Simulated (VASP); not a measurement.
# CdCO3 (R-3c) in VASP: a series of runs, part 2 of 2

VASP 6.6.1. The steps go on from the part before.

### Step 3. Single point, r2SCAN

This run uses another cell than the first one, of 11.50 Å³/atom.

POSCAR reads:

```
CdCO3
1.0
    2.4717436570      1.4270618657      5.4324158321
   -2.4717436570      1.4270618657      5.4324158321
    0.0000000000     -2.8541237314      5.4324158322
Cd C O
2 2 6
Direct
    0.0000000000      0.0000000000      0.0000000000
    0.5000000000      0.5000000000      0.5000000000
    0.2500000000      0.2500000000      0.2500000000
    0.7500000000      0.7500000000      0.7500000000
    0.5101520638      0.9898479362      0.2500000000
    0.2500000000      0.5101520638      0.9898479362
    0.9898479362      0.2500000000      0.5101520638
    0.4898479362      0.0101520638      0.7500000000
    0.7500000000      0.4898479362      0.0101520638
    0.0101520638      0.7500000000      0.4898479362
```

INCAR.step1 reads:

```
SYSTEM = CdCO3
ALGO = Normal
EDIFF = 1E-4
ENCUT = 520
GGA = PE
ISMEAR = 0
LASPH = .True.
LCHARG = .False.
LREAL = .False.
LWAVE = .True.
NBANDS = 45
NELM = 60
PREC = Accurate
SIGMA = 0.02
```

INCAR.step2 reads:

```
SYSTEM = CdCO3
ALGO = Normal
EDIFF = 1E-6
ENCUT = 520
ISIF = 2
ISMEAR = 0
ISTART = 1
LASPH = .True.
LCHARG = .False.
LMIXTAU = .True.
LREAL = .False.
LWAVE = .False.
METAGGA = R2SCAN
NBANDS = 45
NELM = 60
PREC = Accurate
SIGMA = 0.02
```

KPOINTS reads:

```
k-points
0
Gamma
  6 6 6
  0 0 0
```

Potentials or basis: VASP PAW PBE potentials, release 64 (Cd, C, O).

Started as:

```
> cat potpaw_PBE.64/Cd/POTCAR potpaw_PBE.64/C/POTCAR potpaw_PBE.64/O/POTCAR > POTCAR
> cp INCAR.step1 INCAR
> mpirun -np 1 vasp_std > vasp.out
> cp INCAR.step2 INCAR
> mpirun -np 1 vasp_std > vasp.out
```

OUTCAR:

```text
SYSTEM = CdCO3
   EDIFF = 1E-6
   ENCUT = 520
   ISIF = 2
   ISMEAR = 0
   ISTART = 1
   LASPH = .True.
   LREAL = .False.
   METAGGA = R2SCAN
   NELM = 60
   PREC = Accurate

 ion  position               nearest neighbor table
   1  0.000  0.000  0.000-   5 2.30   8 2.30   7 2.30  10 2.30   9 2.30   6 2.30
   2  0.500  0.500  0.500-   5 2.30   8 2.30   6 2.30   9 2.30   7 2.30  10 2.30
   3  0.250  0.250  0.250-   6 1.29   7 1.29   5 1.29
   4  0.750  0.750  0.750-   9 1.29  10 1.29   8 1.29
   5  0.510  0.990  0.250-   3 1.29   2 2.30   1 2.30
   6  0.250  0.510  0.990-   3 1.29   2 2.30   1 2.30
[... 1377 lines left out ...]
  external PRESSURE =      17.6102582 kB  Pullay stress =       0.0000000 kB

 VOLUME and BASIS-vectors are now :
 -----------------------------------------------------------------------------
  energy-cutoff  :      520.00
  volume of cell :      114.97
      direct lattice vectors                 reciprocal lattice vectors
     2.471743657  1.427061866  5.432415832     0.202286349  0.116790078  0.061360055
    -2.471743657  1.427061866  5.432415832    -0.202286349  0.116790078  0.061360055
     0.000000000 -2.854123731  5.432415832     0.000000000 -0.233580156  0.061360055

 POSITION                                       TOTAL-FORCE (eV/Angst)
 -----------------------------------------------------------------------------------
      0.00000      0.00000      0.00000        -0.000000     -0.000000      0.000000
      0.00000      0.00000      8.14862        -0.000000     -0.000000      0.000000
      0.00000      0.00000      4.07431        -0.000000     -0.000000      0.000000
      0.00000      0.00000     12.22294        -0.000000     -0.000000      0.000000
     -1.18569      1.42706      9.50673         0.294772     -0.000000     -0.000000
     -0.64303     -1.74036      9.50673        -0.147386      0.255280     -0.000000
      1.82871      0.31330      9.50673        -0.147386     -0.255280      0.000000
      1.18569     -1.42706      6.79052        -0.294772     -0.000000     -0.000000
      0.64303      1.74036      6.79052         0.147386     -0.255280      0.000000
     -1.82871     -0.31330      6.79052         0.147386      0.255280     -0.000000
 -----------------------------------------------------------------------------------
    total drift:                               -0.000000      0.000000      0.000000

  FREE ENERGIE OF THE ION-ELECTRON SYSTEM (eV)
  ---------------------------------------------------
  free  energy   TOTEN  =      -110.6883778597 eV

  energy  without entropy=     -110.6883778597  energy(sigma->0) =     -110.68837786
```

OUTCAR.step1:

```text
SYSTEM = CdCO3
   EDIFF = 1E-4
   ENCUT = 520
   GGA = PE
   ISMEAR = 0
[... 1408 lines left out ...]
      1.82871      0.31330      9.50673        -0.299834     -0.519328      0.000000
      1.18569     -1.42706      6.79052        -0.599668     -0.000000      0.000000
      0.64303      1.74036      6.79052         0.299834     -0.519328      0.000000
     -1.82871     -0.31330      6.79052         0.299834      0.519328     -0.000000
 -----------------------------------------------------------------------------------
    total drift:                               -0.000000      0.000000      0.000000

  FREE ENERGIE OF THE ION-ELECTRON SYSTEM (eV)
  ---------------------------------------------------
  free  energy   TOTEN  =       -63.0171574419 eV

  energy  without entropy=      -63.0171574419  energy(sigma->0) =      -63.01715744
```

OSZICAR.step1:

```text
N       E                     dE             d eps       ncg     rms          rms(c)
DAV:   1     0.551021210179E+03    0.55102E+03   -0.37815E+04  2920   0.150E+03
DAV:   2    -0.308261817511E+02   -0.58185E+03   -0.55869E+03  3255   0.390E+02
DAV:   3    -0.698933465454E+02   -0.39067E+02   -0.38779E+02  3451   0.110E+02
DAV:   4    -0.703464557183E+02   -0.45311E+00   -0.45248E+00  3310   0.124E+01
DAV:   5    -0.703536921635E+02   -0.72364E-02   -0.72356E-02  3449   0.147E+00    0.200E+01
DAV:   6    -0.629978703125E+02    0.73558E+01   -0.20356E+01  3852   0.448E+01    0.122E+01
DAV:   7    -0.630536348075E+02   -0.55764E-01   -0.37866E+00  3209   0.113E+01    0.746E+00
DAV:   8    -0.630453768313E+02    0.82580E-02   -0.63728E-01  3328   0.439E+00    0.148E+00
DAV:   9    -0.630170041831E+02    0.28373E-01   -0.18795E-01  3663   0.294E+00    0.395E-01
DAV:  10    -0.630168030977E+02    0.20109E-03   -0.20433E-02  3238   0.123E+00    0.209E-01
DAV:  11    -0.630169037229E+02   -0.10063E-03   -0.12373E-03  3201   0.248E-01    0.105E-01
DAV:  12    -0.630171235943E+02   -0.21987E-03   -0.52499E-04  3154   0.133E-01    0.512E-02
DAV:  13    -0.630171574419E+02   -0.33848E-04   -0.54569E-05  2080   0.452E-02
   1 F= -.63017157E+02 E0= -.63017157E+02  d E =-.120211E-20
```

It took 13 min on 1 thread of Intel Xeon Platinum 8259CL at 2.50GHz (Skylake/Cascade Lake), shared host; peak memory 0.44 GiB.

Results:

```yaml
Free_energy: -110.6884 eV
Pressure: 1.8 GPa
Largest_force: 0.295 eV/Å
Band_gap_on_the_k_mesh: 3.46 eV (least direct gap 4.40 eV)
```

Forces in eV/Å, atoms in the order of the input:
```
Cd   0.000  0.000  0.000
Cd   0.000  0.000  0.000
C    0.000  0.000  0.000
C    0.000  0.000  0.000
O    0.295  0.000  0.000
O   -0.147  0.255  0.000
O   -0.147 -0.255  0.000
O   -0.295  0.000  0.000
O    0.147 -0.255  0.000
O    0.147  0.255  0.000
```

Stress tensor (GPa, compression positive):
```
2.44 0.00 0.00
0.00 2.44 0.00
0.00 0.00 0.39
```

Levels at points of the mesh, in eV from the valence-band top:
```tsv
k point	band 32	band 33	band 34	band 35	band 36	band 37
(0.00, 0.00, 0.00)	-1.29	-0.94	-0.94	3.46	4.91	5.65
(0.50, 0.00, 0.00)	-1.30	-0.36	-0.36	5.60	5.60	6.34
(0.50, 0.50, 0.00)	-1.10	-0.79	0.00	5.74	6.07	6.43
(0.50, 0.50, 0.50)	-1.55	-1.55	-1.55	4.16	4.16	6.71
```

Caveat: the PAW data sets were made with another functional, which shifts forces and pressure a little. r2SCAN opens gaps a little over a GGA but as a rule still falls short of measured ones.
